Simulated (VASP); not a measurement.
# Te2Au (P-3m1) in VASP: a series of runs, part 2 of 3

VASP 6.6.1. The steps go on from the part before.

### Step 5. Single point, r2SCAN (28.84 Å³/atom)

This run uses another cell than the first one, of 28.84 Å³/atom.

POSCAR

```
Te2Au
1.0
    4.3005525546      0.0000000000      0.0000000000
   -2.1502762773      3.7243877626      0.0000000000
    0.0000000000      0.0000000000      5.4014424096
Te Au
2 1
Direct
    0.6666666667      0.3333333333      0.2781136644
    0.3333333333      0.6666666667      0.7218863356
    0.0000000000      0.0000000000      0.0000000000
```

INCAR.step1

```
PREC = Accurate
ENCUT = 520
ISMEAR = 0
SIGMA = 0.1
LREAL = F
LASPH = T
NELM = 60
NBANDS = 18
GGA = PE
ALGO = Normal
EDIFF = 1E-4
LWAVE = T
LCHARG = F
```

INCAR.step2

```
PREC = Accurate
ENCUT = 520
EDIFF = 1E-6
ISMEAR = 0
SIGMA = 0.1
LREAL = F
LASPH = T
NELM = 60
ALGO = Normal
ISIF = 2
LWAVE = F
LCHARG = F
METAGGA = R2SCAN
LMIXTAU = T
NBANDS = 18
ISTART = 1
```

KPOINTS

```
regular mesh
0
Gamma
  12 12 8
```

Potentials or basis: VASP PAW PBE potentials, release 64 (Te, Au).

On the command line:

```console
cat potpaw_PBE.64/Te/POTCAR potpaw_PBE.64/Au/POTCAR > POTCAR
cp INCAR.step1 INCAR
mpirun -np 1 vasp_std > vasp.out
cp INCAR.step2 INCAR
mpirun -np 1 vasp_std > vasp.out
```

OUTCAR:

```text
PREC = Accurate
   ENCUT = 520
   EDIFF = 1E-6
   ISMEAR = 0
   LREAL = F
   LASPH = T
   NELM = 60
   ISIF = 2
   METAGGA = R2SCAN
   ISTART = 1

 ion  position               nearest neighbor table
   1  0.667  0.333  0.278-   3 2.90   3 2.90   3 2.90   2 3.45   2 3.45   2 3.45
   2  0.333  0.667  0.722-   3 2.90   3 2.90   3 2.90   1 3.45   1 3.45   1 3.45
   3  0.000  0.000  0.000-   1 2.90   2 2.90   1 2.90   2 2.90   1 2.90   2 2.90

  LATTYP: Found a hexagonal cell.
 ALAT       =     4.3005525546
 C/A-ratio  =     1.2559880018

  Lattice vectors:

 A1 = (   4.3005525546,   0.0000000000,   0.0000000000)
 A2 = (  -2.1502762773,   3.7243877626,   0.0000000000)
 A3 = (   0.0000000000,   0.0000000000,   5.4014424096)

Analysis of symmetry for initial positions (statically):
=====================================================================
 Subroutine PRICEL returns:
 Original cell was already a primitive cell.

 Routine SETGRP: Setting up the symmetry group for a
 hexagonal supercell.

 Subroutine GETGRP returns: Found 12 space group operations
 (whereof 12 operations were pure point group operations)
 out of a pool of 24 trial point group operations.

The static configuration has the point symmetry D_3d.

Analysis of symmetry for dynamics (positions and initial velocities):
=====================================================================
 Subroutine PRICEL returns:
 Original cell was already a primitive cell.

 Routine SETGRP: Setting up the symmetry group for a
 hexagonal supercell.

 Subroutine GETGRP returns: Found 12 space group operations
 (whereof 12 operations were pure point group operations)
 out of a pool of 24 trial point group operations.

The dynamic configuration has the point symmetry D_3d.

 Subroutine INISYM returns: Found 12 space group operations
 (whereof 12 operations are pure point group operations),
 and found     1 'primitive' translations

----------------------------------------------------------------------------------------

                                     Primitive cell

  volume of cell :      86.5145

  direct lattice vectors                    reciprocal lattice vectors
     4.300552555  0.000000000  0.000000000     0.232528259  0.134250253  0.000000000
    -2.150276277  3.724387763  0.000000000     0.000000000  0.268500506  0.000000000
     0.000000000  0.000000000  5.401442410     0.000000000  0.000000000  0.185135733

  length of vectors
     4.300552555  4.300552555  5.401442410     0.268500506  0.268500506  0.185135733

  position of ions in fractional coordinates (direct lattice)
     0.666666667  0.333333333  0.278113664
     0.333333333  0.666666667  0.721886336
     0.000000000  0.000000000  0.000000000

  ion indices of the primitive-cell ions
   primitive index   ion index
                 1           1
                 2           2
                 3           3

----------------------------------------------------------------------------------------

 KPOINTS: regular mesh

Automatic generation of k-mesh.
 Grid dimensions read from file:
 generate k-points for:   12   12    8

 Generating k-lattice:

  Cartesian coordinates                     Fractional coordinates (reciprocal lattice)
     0.019377355  0.011187521  0.000000000     0.083333333  0.000000000  0.000000000
     0.000000000  0.022375042  0.000000000     0.000000000  0.083333333  0.000000000
     0.000000000  0.000000000  0.023141967     0.000000000  0.000000000  0.125000000

  Length of vectors
     0.022375042  0.022375042  0.023141967

  Shift w.r.t. Gamma in fractional coordinates (k-lattice)
     0.000000000  0.000000000  0.000000000

 Subroutine IBZKPT returns following result:
 ===========================================

 Found    131 irreducible k-points:

 Following reciprocal coordinates:
            Coordinates               Weight
  0.000000  0.000000  0.000000      1.000000
  0.083333  0.000000  0.000000      6.000000
  0.166667  0.000000  0.000000      6.000000
  0.250000  0.000000  0.000000      6.000000
  0.333333  0.000000  0.000000      6.000000
  0.416667  0.000000  0.000000      6.000000
[... 16 lines left out ...]
  0.166667  0.000000  0.125000      6.000000
  0.000000  0.166667  0.125000      6.000000
 [... further k-points ...]
   k-points           NKPTS =    131   k-points in BZ     NKDIM =    131   number of bands    NBANDS=     18
   number of dos      NEDOS =    301   number of ions     NIONS =      3
   total plane-waves  NPLWV =  40960
   dimension x,y,z NGX =    32 NGY =   32 NGZ =   40
   dimension x,y,z NGXF=    64 NGYF=   64 NGZF=   80
   ions per type =               2   1
   NGX,Y,Z   is equivalent  to a cutoff of  12.37, 12.37, 12.31 a.u.
   NGXF,Y,Z  is equivalent  to a cutoff of  24.74, 24.74, 24.62 a.u.
 SYSTEM =  unknown system
   PREC   = accura    normal or accurate (medium, high low for compatibility)
   ISTART =      1    job   : 0-new  1-cont  2-samecut
   ICHARG =      0    charge: 1-file 2-atom 10-const
   ISPIN  =      1    spin polarized calculation?
   LNONCOLLINEAR =      F non collinear calculations
   LSORBIT =      F    spin-orbit coupling
   LASPH  =      T    aspherical Exc in radial PAW
   ENCUT  =  520.0 eV  38.22 Ry    6.18 a.u.   8.00  8.00 10.04*2*pi/ulx,y,z
   NELM   =     60;   NELMIN=  2; NELMDL=  0     # of ELM steps
   EDIFF  = 0.1E-05   stopping-criterion for ELM
   LREAL  =      F    real-space projection
   EDIFFG = 0.1E-04   stopping-criterion for IOM
   NSW    =      0    number of steps for IOM
   IBRION =     -1    ionic relax: 0-MD 1-quasi-New 2-CG
   NFREE  =      0    steps in history (QN), initial steepest desc. (CG)
   ISIF   =      2    stress and relaxation
   ISYM   =      2    0-nonsym 1-usesym 2-fastsym
   POTIM  = 0.5000    time-step for ionic-motion
   TEBEG  =    0.0;   TEEND  =   0.0 temperature during run
   PSTRESS=    0.0 pullay stress
   NELECT =      23.0000    total number of electrons
   NUPDOWN=      -1.0000    fix difference up-down
   EMIN   =  10.00;   EMAX   =-10.00  energy-range for DOS
   EFERMI =   0.00;   METHOD = LEGACY
   ISMEAR =     0;   SIGMA  =   0.10  broadening in eV -4-tet -1-fermi 0-gaus
   EFERMI_NEDOS =   21; number of points for ismear=-14 and -15
   IALGO  =     38    algorithm
   IMIX   =      4    mixing-type and parameters
     AMIX     =   0.40;   BMIX     =  1.00
     AMIX_MAG =   1.60;   BMIX_MAG =  1.00
  volume/ion in A,a.u.               =      28.84       194.61
  Fermi-wavevector in a.u.,A,eV,Ry     =   1.052659  1.989238 15.076500  1.108091
  Thomas-Fermi vector in A             =   2.187751
   LORBIT       =      0    0 simple, 1 ext, 2 COOP (PROOUT), +10 PAW based schemes
   METAGGA = R2SCAN    functional components
   LHFCALC =     F    Hartree Fock is set to
   AEXX    =    0.0000 exact exchange contribution
   IVDW    =     0    specifies the selected vdW correction
   LEPSILON=     F    determine dielectric tensor
   LRPA    =     F    only Hartree local field effects (RPA)
 non-spin polarized calculation
 Gauss-broadening in eV      SIGMA  =   0.10
  energy-cutoff  :      520.00
  volume of cell :       86.51
 maximum number of plane-waves:      2349
   NGX = 15   NGY = 15   NGZ = 21

 number of electron      22.9999998 magnetization

 Free energy of the ion-electron system (eV)
  ---------------------------------------------------
  ext. energy  EPLUGINS =         0.00000000
  ---------------------------------------------------
  free energy    TOTEN  =      -101.46345735 eV

  energy without entropy =     -101.45309944  energy(sigma->0) =     -101.45827839

 E-fermi :   6.1237     XC(G=0): -10.3439

 val. band max:        6.1221636154   @ k =   0.3333   0.2500   0.1250
 cond. band min:       6.1294160435   @ k =  -0.2500  -0.4167   0.2500
 fundamental gap:      0.0072524280
 Fermi energy:         6.1237078060

 k-point     1 :       0.0000    0.0000    0.0000
  band No.  band energies     occupation
      1      -7.0368      2.00000
      2      -4.2711      2.00000
      3       0.1566      2.00000
      4       0.6487      2.00000
      5       0.6487      2.00000
      6       1.7369      2.00000
[... 10 lines left out ...]
     17      12.3648      0.00000
     18      15.6485      0.00000
[... 466 lines left out ...]
      2      -4.5549      2.00000
      3       0.5001      2.00000
      4       0.7853      2.00000
      5       0.9577      2.00000
      6       1.6618      2.00000
[... 10 lines left out ...]
     17      12.2726      0.00000
     18      12.8967      0.00000

 [... further k-points ...]

------------------------ aborting loop because EDIFF is reached ----------------------------------------

  FORCE on cell =-STRESS in cart. coord.  units (eV):
  Direction    XX          YY          ZZ          XY          YZ          ZX
  --------------------------------------------------------------------------------------
  -------------------------------------------------------------------------------------
  Total       -2.8557628     -2.8557628     -2.8177599      0.0000000      0.0000000      0.0000000
  in kB      -52.8863764    -52.8863764    -52.1825947      0.0000000      0.0000000      0.0000000
  external PRESSURE =     -52.6517825 kB  Pullay stress =       0.0000000 kB

 VOLUME and BASIS-vectors are now :
 -----------------------------------------------------------------------------
  energy-cutoff  :      520.00
  volume of cell :       86.51
      direct lattice vectors                 reciprocal lattice vectors
     4.300552555  0.000000000  0.000000000     0.232528259  0.134250253  0.000000000
    -2.150276277  3.724387763  0.000000000     0.000000000  0.268500506  0.000000000
     0.000000000  0.000000000  5.401442410     0.000000000  0.000000000  0.185135733

 POSITION                                       TOTAL-FORCE (eV/Angst)
 -----------------------------------------------------------------------------------
      2.15028      1.24146      1.50221         0.000000      0.000000      0.002225
     -0.00000      2.48293      3.89923        -0.000000     -0.000000     -0.002225
      0.00000      0.00000      0.00000        -0.000000      0.000000      0.000000
 -----------------------------------------------------------------------------------
    total drift:                                0.000000      0.000000     -0.000000

  FREE ENERGIE OF THE ION-ELECTRON SYSTEM (eV)
  ---------------------------------------------------
  free  energy   TOTEN  =      -101.4634573474 eV

  energy  without entropy=     -101.4530994378  energy(sigma->0) =     -101.45827839
```

OUTCAR.step1:

```text
PREC = Accurate
   ENCUT = 520
   ISMEAR = 0
   LREAL = F
[... 730 lines left out ...]
      2.15028      1.24146      1.50221         0.000000     -0.000000      0.062880
     -0.00000      2.48293      3.89923        -0.000000      0.000000     -0.062880
      0.00000      0.00000      0.00000        -0.000000      0.000000      0.000000
 -----------------------------------------------------------------------------------
    total drift:                                0.000000      0.000000     -0.000000

  FREE ENERGIE OF THE ION-ELECTRON SYSTEM (eV)
  ---------------------------------------------------
  free  energy   TOTEN  =        -9.6358317905 eV

  energy  without entropy=       -9.6247907966  energy(sigma->0) =       -9.63031129
```

Run time: 13 min. Hardware: 1 thread of Intel Xeon 8259CL, shared host; peak memory 0.35 GiB.

What came out:

```yaml
Free_energy: -101.4635 eV
Pressure: -5.3 GPa
Band_gap_on_the_k_mesh: zero (an odd number of electrons rules out a gap without spin polarisation)
```

Forces in eV/Å, atoms in the order of the input:
```
Te   0.000  0.000  0.002
Te   0.000  0.000 -0.002
Au   0.000  0.000  0.000
```

Levels at points of the mesh, in eV from the Fermi level:
```
           k point  band 8  band 9  band 10  band 11  band 12  band 13  band 14  band 15
(0.00, 0.00, 0.00)   -3.52   -0.40    -0.40    -0.09    -0.09     1.19     2.85     3.62
(0.50, 0.00, 0.00)   -3.57   -3.16    -2.97    -2.54    -0.74     1.60     3.45     5.28
(0.00, 0.00, 0.50)   -2.12   -2.01    -1.28    -1.28     1.17     1.17     4.49     4.54
(0.50, 0.00, 0.50)   -4.19   -3.98    -1.66    -0.58    -0.52     0.31     3.59     5.04
```

Caveat: the cell stands under tension; the PAW data sets were made with another functional, which shifts forces and pressure a little; spin-orbit coupling is left out, which moves the levels of the heavy elements; an odd number of electrons without spin polarisation forces a metal; a magnetic or distorted state may lie lower.

(Part 2 of 3 ends here.)

The gap in the log of VASP goes by the Fermi energy; the results here count the filled bands.